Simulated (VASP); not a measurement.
# LaGaO3 (Pm-3m) in VASP: notebook

The runs below take LaGaO3 through single point, with PBEsol.

Program: VASP 6.6.1. These are calculated values, not measurements. Logs are shortened: lines on timing, memory, paths and dates and some standing lists are left out, and cuts for length are marked.

**1. The cell of the first run**

It takes space group Pm-3m (No. 221, cubic). The conventional cell has a = 3.827 Å, b = 3.827 Å, c = 3.827 Å, α = 90.00°, β = 90.00°, γ = 90.00°. La (site symmetry m-3m) has 12 O at 2.71 Å and 8 Ga at 3.31 Å within 3.6 Å. Ga (site symmetry m-3m) has 6 O at 1.91 Å within 2.5 Å. Within 2.5 Å of O (site symmetry 4/mmm) lie 2 Ga at 1.91 Å.

**2. Single point, PBEsol**

The input, INCAR:

```
SYSTEM = LaGaO3
ALGO     = Normal         ! electronic algorithm
EDIFF    = 1E-6           ! SCF threshold, eV
ENCUT    = 520            ! plane-wave cutoff, eV
GGA      = PS             ! functional
ISIF     = 2              ! what is computed and relaxed
ISMEAR   = 0              ! smearing method
LASPH    = .True.         ! aspherical terms in the spheres
LCHARG   = .False.        ! write CHGCAR
LREAL    = .False.        ! projectors in reciprocal space
LWAVE    = .False.        ! write WAVECAR
NBANDS   = 29             ! bands
NELM     = 100            ! most SCF steps
PREC     = Accurate       ! precision mode
SIGMA    = 0.01           ! smearing width, eV
```

The input, KPOINTS:

```
k-points
0
Gamma
  6 6 6
  0 0 0
```

The input, POSCAR:

```
LaGaO3
1.0
    3.8274461085      0.0000000000      0.0000000000
    0.0000000000      3.8274461085      0.0000000000
    0.0000000000      0.0000000000      3.8274461085
La Ga O
1 1 3
Direct
    0.5000000000      0.5000000000      0.5000000000
    0.0000000000      0.0000000000      0.0000000000
    0.0000000000      0.5000000000      0.0000000000
    0.0000000000      0.0000000000      0.5000000000
    0.5000000000      0.0000000000      0.0000000000
```

Potentials or basis: VASP PAW PBE potentials, release 64 (La, Ga_d, O).

Run with:

```console
$ cat potpaw_PBE.64/La/POTCAR potpaw_PBE.64/Ga_d/POTCAR potpaw_PBE.64/O/POTCAR > POTCAR
$ mpirun -np 1 vasp_std > vasp.out
```

OUTCAR:

```text
SYSTEM = LaGaO3
   EDIFF = 1E-6
   ENCUT = 520
   GGA = PS
   ISIF = 2
   ISMEAR = 0
   LASPH = .True.
   LREAL = .False.
   NELM = 100
   PREC = Accurate

 ion  position               nearest neighbor table
   1  0.500  0.500  0.500-   3 2.71   4 2.71   5 2.71   3 2.71   5 2.71   4 2.71   5 2.71   5 2.71
                             3 2.71   4 2.71   3 2.71   4 2.71
   2  0.000  0.000  0.000-   3 1.91   4 1.91   5 1.91   4 1.91   3 1.91   5 1.91
   3  0.000  0.500  0.000-   2 1.91   2 1.91   1 2.71   1 2.71   1 2.71   1 2.71
   4  0.000  0.000  0.500-   2 1.91   2 1.91   1 2.71   1 2.71   1 2.71   1 2.71
   5  0.500  0.000  0.000-   2 1.91   2 1.91   1 2.71   1 2.71   1 2.71   1 2.71

  LATTYP: Found a simple cubic cell.
 ALAT       =     3.8274461085

  Lattice vectors:

 A1 = (   3.8274461085,   0.0000000000,   0.0000000000)
 A2 = (   0.0000000000,   3.8274461085,   0.0000000000)
 A3 = (   0.0000000000,   0.0000000000,   3.8274461085)

Analysis of symmetry for initial positions (statically):
=====================================================================
 Subroutine PRICEL returns:
 Original cell was already a primitive cell.

 Routine SETGRP: Setting up the symmetry group for a
 simple cubic supercell.

 Subroutine GETGRP returns: Found 48 space group operations
 (whereof 48 operations were pure point group operations)
 out of a pool of 48 trial point group operations.

The static configuration has the point symmetry O_h .

Analysis of symmetry for dynamics (positions and initial velocities):
=====================================================================
 Subroutine PRICEL returns:
 Original cell was already a primitive cell.

 Routine SETGRP: Setting up the symmetry group for a
 simple cubic supercell.

 Subroutine GETGRP returns: Found 48 space group operations
 (whereof 48 operations were pure point group operations)
 out of a pool of 48 trial point group operations.

The dynamic configuration has the point symmetry O_h .

 Subroutine INISYM returns: Found 48 space group operations
 (whereof 48 operations are pure point group operations),
 and found     1 'primitive' translations

----------------------------------------------------------------------------------------

                                     Primitive cell

  volume of cell :      56.0696

[... 88 lines left out ...]
   NELM   =    100;   NELMIN=  2; NELMDL= -5     # of ELM steps
   EDIFF  = 0.1E-05   stopping-criterion for ELM
   LREAL  =      F    real-space projection
   EDIFFG = 0.1E-04   stopping-criterion for IOM
   NSW    =      0    number of steps for IOM
   IBRION =     -1    ionic relax: 0-MD 1-quasi-New 2-CG
   NFREE  =      0    steps in history (QN), initial steepest desc. (CG)
   ISIF   =      2    stress and relaxation
   ISYM   =      2    0-nonsym 1-usesym 2-fastsym
   POTIM  = 0.5000    time-step for ionic-motion
   TEBEG  =    0.0;   TEEND  =   0.0 temperature during run
   PSTRESS=    0.0 pullay stress
   NELECT =      42.0000    total number of electrons
   NUPDOWN=      -1.0000    fix difference up-down
   EMIN   =  10.00;   EMAX   =-10.00  energy-range for DOS
   EFERMI =   0.00;   METHOD = LEGACY
   ISMEAR =     0;   SIGMA  =   0.01  broadening in eV -4-tet -1-fermi 0-gaus
   EFERMI_NEDOS =   21; number of points for ismear=-14 and -15
   IALGO  =     38    algorithm
   IMIX   =      4    mixing-type and parameters
     AMIX     =   0.40;   BMIX     =  1.00
     AMIX_MAG =   1.60;   BMIX_MAG =  1.00
  volume/ion in A,a.u.               =      11.21        75.68
  Fermi-wavevector in a.u.,A,eV,Ry     =   1.486787  2.809621 30.076175  2.210536
  Thomas-Fermi vector in A             =   2.600030
   LORBIT       =      0    0 simple, 1 ext, 2 COOP (PROOUT), +10 PAW based schemes
   GGA     = PS    functional components
   LHFCALC =     F    Hartree Fock is set to
   AEXX    =    0.0000 exact exchange contribution
   IVDW    =     0    specifies the selected vdW correction
   LEPSILON=     F    determine dielectric tensor
   LRPA    =     F    only Hartree local field effects (RPA)
 non-spin polarized calculation
 Gauss-broadening in eV      SIGMA  =   0.01
  energy-cutoff  :      520.00
  volume of cell :       56.07
 maximum number of plane-waves:      1532
   NGX = 15   NGY = 15   NGZ = 15

 number of electron      42.0000009 magnetization

 Free energy of the ion-electron system (eV)
  ---------------------------------------------------
  ext. energy  EPLUGINS =         0.00000000
  ---------------------------------------------------
  free energy    TOTEN  =       -37.87723337 eV

  energy without entropy =      -37.87723337  energy(sigma->0) =      -37.87723337

 E-fermi :   7.4955     XC(G=0): -12.3562

 val. band max:        7.4202787018   @ k =   0.5000   0.5000   0.5000
 cond. band min:      10.7298520820   @ k =   0.0000   0.0000   0.0000
 fundamental gap:      3.3095733803
 Fermi energy:         7.4954583405

 k-point     1 :       0.0000    0.0000    0.0000
  band No.  band energies     occupation
      1     -23.1034      2.00000
      2     -10.8478      2.00000
      3      -9.2723      2.00000
      4      -9.2723      2.00000
      5      -6.6730      2.00000
      6      -6.6730      2.00000
[... 629 lines left out ...]
     28      12.3304      0.00000
     29      12.6742      0.00000

------------------------ aborting loop because EDIFF is reached ----------------------------------------

  FORCE on cell =-STRESS in cart. coord.  units (eV):
  Direction    XX          YY          ZZ          XY          YZ          ZX
  --------------------------------------------------------------------------------------
  -------------------------------------------------------------------------------------
  Total        2.1900066      2.1900066      2.1900066     -0.0000000      0.0000000      0.0000000
  in kB       62.5790195     62.5790195     62.5790195     -0.0000000      0.0000000      0.0000000
  external PRESSURE =      62.5790195 kB  Pullay stress =       0.0000000 kB

 VOLUME and BASIS-vectors are now :
 -----------------------------------------------------------------------------
  energy-cutoff  :      520.00
  volume of cell :       56.07
      direct lattice vectors                 reciprocal lattice vectors
     3.827446109  0.000000000  0.000000000     0.261270824  0.000000000  0.000000000
     0.000000000  3.827446109  0.000000000     0.000000000  0.261270824  0.000000000
     0.000000000  0.000000000  3.827446109     0.000000000  0.000000000  0.261270824

 POSITION                                       TOTAL-FORCE (eV/Angst)
 -----------------------------------------------------------------------------------
      1.91372      1.91372      1.91372         0.000000      0.000000      0.000000
      0.00000      0.00000      0.00000         0.000000      0.000000      0.000000
      0.00000      1.91372      0.00000         0.000000      0.000000      0.000000
      0.00000      0.00000      1.91372         0.000000      0.000000      0.000000
      1.91372      0.00000      0.00000         0.000000      0.000000      0.000000
 -----------------------------------------------------------------------------------
    total drift:                               -0.000000      0.000000     -0.000000

  FREE ENERGIE OF THE ION-ELECTRON SYSTEM (eV)
  ---------------------------------------------------
  free  energy   TOTEN  =       -37.8772333713 eV

  energy  without entropy=      -37.8772333713  energy(sigma->0) =      -37.87723337
```

OSZICAR:

```text
N       E                     dE             d eps       ncg     rms          rms(c)
DAV:   1     0.394577677183E+03    0.39458E+03   -0.19083E+04  1354   0.256E+03
DAV:   2     0.447894081252E+02   -0.34979E+03   -0.30920E+03  1270   0.431E+02
DAV:   3    -0.362021939080E+02   -0.80992E+02   -0.75493E+02  1557   0.191E+02
DAV:   4    -0.416172927856E+02   -0.54151E+01   -0.54033E+01  1935   0.517E+01
DAV:   5    -0.418220274306E+02   -0.20473E+00   -0.20457E+00  1814   0.742E+00    0.117E+01
DAV:   6    -0.379275086739E+02    0.38945E+01   -0.24992E+01  1979   0.474E+01    0.441E+00
DAV:   7    -0.379223208465E+02    0.51878E-02   -0.14998E+00  1752   0.914E+00    0.239E+00
DAV:   8    -0.378837524447E+02    0.38568E-01   -0.22300E-01  1944   0.379E+00    0.597E-01
DAV:   9    -0.378765428746E+02    0.72096E-02   -0.56267E-02  2035   0.213E+00    0.121E-01
DAV:  10    -0.378771986887E+02   -0.65581E-03   -0.48019E-03  1904   0.551E-01    0.672E-02
DAV:  11    -0.378772144873E+02   -0.15799E-04   -0.91680E-04  2086   0.286E-01    0.237E-02
DAV:  12    -0.378772356471E+02   -0.21160E-04   -0.14261E-04  1976   0.140E-01    0.127E-02
DAV:  13    -0.378772337532E+02    0.18939E-05   -0.18426E-05  2161   0.400E-02    0.473E-03
DAV:  14    -0.378772333713E+02    0.38186E-06   -0.60678E-06  1734   0.151E-02
   1 F= -.37877233E+02 E0= -.37877233E+02  d E =-.148393E-28
```

Wall time 25 s (1 thread of Intel Xeon 6975P-C (Granite Rapids), shared host); peak memory 0.18 GiB.

What came out:

```yaml
Free_energy: -37.8772 eV
Pressure: 6.3 GPa
Band_gap_on_the_k_mesh: 3.31 eV (least direct gap 3.59 eV)
```

Caveat: the cell stands under pressure; the PAW data sets were made with another functional, which shifts forces and pressure a little; spin-orbit coupling is left out, which moves the levels of the heavy elements.

**3. Single point, PBEsol**

This run uses another cell than the first one, of 11.12 Å³/atom.

The input, INCAR:

```
PREC = Accurate ; ENCUT = 520
EDIFF = 1E-7 ; ISMEAR = 0
SIGMA = 0.01 ; LREAL = F
LASPH = T ; NELM = 80
ALGO = Normal ; ISIF = 2
LWAVE = F ; LCHARG = F
GGA = PS ; NBANDS = 29
```

The input, KPOINTS:

```
Automatic mesh
0
Gamma
  6 6 6
```

Edit POSCAR of step 2 so:

```diff
@@ -2,5 +2,5 @@
 1.0
-    3.8274461085      0.0000000000      0.0000000000
-    0.0000000000      3.8274461085      0.0000000000
-    0.0000000000      0.0000000000      3.8274461085
+    3.8163701689      0.0000000000      0.0000000000
+    0.0000000000      3.8163701689      0.0000000000
+    0.0000000000      0.0000000000      3.8163701689
 La Ga O
```

Potentials or basis: VASP PAW PBE potentials, release 64 (La, Ga_d, O).

Run with:

```console
$ cat potpaw_PBE.64/La/POTCAR potpaw_PBE.64/Ga_d/POTCAR potpaw_PBE.64/O/POTCAR > POTCAR
$ mpirun -np 1 vasp_std > vasp.out
```

Run time: 24 s. Hardware: 1 thread of Intel Xeon 6975P-C (Granite Rapids), shared host; peak memory 0.18 GiB.

Results (log left out):

```yaml
Free_energy: -37.8546 eV
Pressure: 8.3 GPa
Band_gap_on_the_k_mesh: 3.30 eV (least direct gap 3.60 eV)
```

Levels at points of the mesh, in eV from the valence-band top:
| k point | band 18 | band 19 | band 20 | band 21 | band 22 | band 23 | band 24 | band 25 |
| --- | --- | --- | --- | --- | --- | --- | --- | --- |
| (0.00, 0.00, 0.00) | -1.52 | -0.30 | -0.30 | -0.30 | 3.30 | 3.30 | 4.31 | 4.56 |
| (0.50, 0.00, 0.00) | -1.46 | -1.46 | -1.25 | -1.25 | 4.25 | 4.44 | 4.57 | 4.66 |
| (0.50, 0.50, 0.00) | -1.44 | -1.44 | -0.12 | -0.03 | 4.27 | 4.27 | 4.56 | 4.62 |
| (0.50, 0.50, 0.50) | -0.09 | -0.09 | 0.00 | 0.00 | 4.43 | 4.43 | 4.43 | 4.66 |

Caveat: the cell stands under pressure; the PAW data sets were made with another functional, which shifts forces and pressure a little; spin-orbit coupling is left out, which moves the levels of the heavy elements. A k mesh can miss the band edges.

**4. Single point, PBEsol**

This run uses another cell than the first one, of 11.32 Å³/atom.

The input, INCAR:

```
PREC = Accurate ; ENCUT = 520
EDIFF = 1E-6 ; ISMEAR = 0
SIGMA = 0.01 ; LREAL = False
LASPH = True ; NELM = 100
ALGO = Normal ; ISIF = 2
LWAVE = False ; LCHARG = False
GGA = PS ; NBANDS = 29
```

KPOINTS is that of step 3.

Edit POSCAR of step 3 so:

```diff
@@ -2,5 +2,5 @@
 1.0
-    3.8163701689      0.0000000000      0.0000000000
-    0.0000000000      3.8163701689      0.0000000000
-    0.0000000000      0.0000000000      3.8163701689
+    3.8394467904      0.0000000000      0.0000000000
+    0.0000000000      3.8394467904      0.0000000000
+    0.0000000000      0.0000000000      3.8394467904
 La Ga O
```

Potentials or basis: VASP PAW PBE potentials, release 64 (La, Ga_d, O).

Run with:

```console
$ cat potpaw_PBE.64/La/POTCAR potpaw_PBE.64/Ga_d/POTCAR potpaw_PBE.64/O/POTCAR > POTCAR
$ mpirun -np 1 vasp_std > vasp.out
```

OUTCAR:

```text
PREC = Accurate
   ENCUT = 520
   EDIFF = 1E-6
   ISMEAR = 0
   LREAL = False
   LASPH = True
   NELM = 100
   ISIF = 2
   GGA = PS

 ion  position               nearest neighbor table
   1  0.500  0.500  0.500-   3 2.71   4 2.71   5 2.71   3 2.71   5 2.71   4 2.71   5 2.71   5 2.71
                             3 2.71   4 2.71   3 2.71   4 2.71
   2  0.000  0.000  0.000-   3 1.92   4 1.92   5 1.92   4 1.92   3 1.92   5 1.92
   3  0.000  0.500  0.000-   2 1.92   2 1.92   1 2.71   1 2.71   1 2.71   1 2.71
   4  0.000  0.000  0.500-   2 1.92   2 1.92   1 2.71   1 2.71   1 2.71   1 2.71
   5  0.500  0.000  0.000-   2 1.92   2 1.92   1 2.71   1 2.71   1 2.71   1 2.71

  LATTYP: Found a simple cubic cell.
 ALAT       =     3.8394467904

  Lattice vectors:

 A1 = (   3.8394467904,   0.0000000000,   0.0000000000)
 A2 = (   0.0000000000,   3.8394467904,   0.0000000000)
 A3 = (   0.0000000000,   0.0000000000,   3.8394467904)

Analysis of symmetry for initial positions (statically):
=====================================================================
 Subroutine PRICEL returns:
 Original cell was already a primitive cell.

[... 174 lines left out ...]
 cond. band min:      10.6108598731   @ k =   0.0000   0.0000   0.0000
 fundamental gap:      3.3180097258
 Fermi energy:         7.4516633390

 k-point     1 :       0.0000    0.0000    0.0000
  band No.  band energies     occupation
      1     -23.2447      2.00000
      2     -10.9026      2.00000
      3      -9.3455      2.00000
      4      -9.3455      2.00000
      5      -6.8091      2.00000
      6      -6.8091      2.00000
[... 629 lines left out ...]
     28      12.1656      0.00000
     29      12.5168      0.00000

------------------------ aborting loop because EDIFF is reached ----------------------------------------

  FORCE on cell =-STRESS in cart. coord.  units (eV):
  Direction    XX          YY          ZZ          XY          YZ          ZX
  --------------------------------------------------------------------------------------
  -------------------------------------------------------------------------------------
  Total        1.5057609      1.5057609      1.5057609     -0.0000000     -0.0000000     -0.0000000
  in kB       42.6246324     42.6246324     42.6246324     -0.0000000     -0.0000000     -0.0000000
  external PRESSURE =      42.6246324 kB  Pullay stress =       0.0000000 kB

 VOLUME and BASIS-vectors are now :
 -----------------------------------------------------------------------------
  energy-cutoff  :      520.00
  volume of cell :       56.60
      direct lattice vectors                 reciprocal lattice vectors
     3.839446790  0.000000000  0.000000000     0.260454189  0.000000000  0.000000000
     0.000000000  3.839446790  0.000000000     0.000000000  0.260454189  0.000000000
     0.000000000  0.000000000  3.839446790     0.000000000  0.000000000  0.260454189

 POSITION                                       TOTAL-FORCE (eV/Angst)
 -----------------------------------------------------------------------------------
      1.91972      1.91972      1.91972         0.000000      0.000000      0.000000
      0.00000      0.00000      0.00000         0.000000      0.000000      0.000000
      0.00000      1.91972      0.00000         0.000000      0.000000      0.000000
      0.00000      0.00000      1.91972         0.000000      0.000000      0.000000
      1.91972      0.00000      0.00000         0.000000      0.000000      0.000000
 -----------------------------------------------------------------------------------
    total drift:                                0.000000     -0.000000      0.000000

  FREE ENERGIE OF THE ION-ELECTRON SYSTEM (eV)
  ---------------------------------------------------
  free  energy   TOTEN  =       -37.8953298808 eV

  energy  without entropy=      -37.8953298808  energy(sigma->0) =      -37.89532988
```

OSZICAR:

```text
N       E                     dE             d eps       ncg     rms          rms(c)
DAV:   1     0.388579601887E+03    0.38858E+03   -0.19372E+04  1397   0.255E+03
DAV:   2     0.441435219463E+02   -0.34444E+03   -0.30103E+03  1295   0.426E+02
DAV:   3    -0.364308341550E+02   -0.80574E+02   -0.76370E+02  1524   0.189E+02
DAV:   4    -0.416004874646E+02   -0.51697E+01   -0.51596E+01  1959   0.514E+01
DAV:   5    -0.418364574190E+02   -0.23597E+00   -0.23582E+00  1840   0.800E+00    0.117E+01
DAV:   6    -0.379376638516E+02    0.38988E+01   -0.25148E+01  1955   0.471E+01    0.443E+00
DAV:   7    -0.379393520466E+02   -0.16882E-02   -0.15955E+00  1725   0.947E+00    0.237E+00
DAV:   8    -0.379018158607E+02    0.37536E-01   -0.22985E-01  1920   0.379E+00    0.591E-01
DAV:   9    -0.378947578559E+02    0.70580E-02   -0.60348E-02  2059   0.225E+00    0.121E-01
DAV:  10    -0.378952917391E+02   -0.53388E-03   -0.50726E-03  1856   0.577E-01    0.686E-02
DAV:  11    -0.378953127801E+02   -0.21041E-04   -0.86807E-04  2136   0.297E-01    0.205E-02
DAV:  12    -0.378953366346E+02   -0.23854E-04   -0.16558E-04  2080   0.132E-01    0.201E-02
DAV:  13    -0.378953307578E+02    0.58768E-05   -0.25796E-05  2163   0.365E-02    0.702E-03
DAV:  14    -0.378953296555E+02    0.11023E-05   -0.12984E-05  1912   0.238E-02    0.306E-03
DAV:  15    -0.378953298808E+02   -0.22531E-06   -0.92387E-07  1075   0.108E-02
   1 F= -.37895330E+02 E0= -.37895330E+02  d E =-.151735-113
```

stdout:

```text
POSCAR found type information on POSCAR LaGaO
 POSCAR found :  3 types and       5 ions
 scaLAPACK will be used
 -----------------------------------------------------------------------------
|                                                                             |
|                                                                             |
|     You enforced a specific xc type in the INCAR file but a different       |
|     I HOPE YOU KNOW WHAT YOU ARE DOING!                                     |
|                                                                             |
 -----------------------------------------------------------------------------

 LDA part: xc-table for (Slater+PW92), standard interpolation
 POSCAR, INCAR and KPOINTS ok, starting setup
 FFT: planning ... GRIDC
 FFT: planning ... GRID_SOFT
 FFT: planning ... GRID
 WAVECAR not read
 entering main loop
```

Wall time 28 s (1 thread of Intel Xeon 6975P-C (Granite Rapids), shared host); peak memory 0.2 GiB.

What came out:

| Quantity | Value |
| --- | --- |
| Free energy | -37.8953 eV |
| Pressure | 4.3 GPa |
| Band gap on the k mesh | 3.32 eV (least direct gap 3.58 eV) |

Caveat: the cell stands under pressure; the PAW data sets were made with another functional, which shifts forces and pressure a little; spin-orbit coupling is left out, which moves the levels of the heavy elements. A k mesh can miss the band edges.

[end of part 1 of 2]
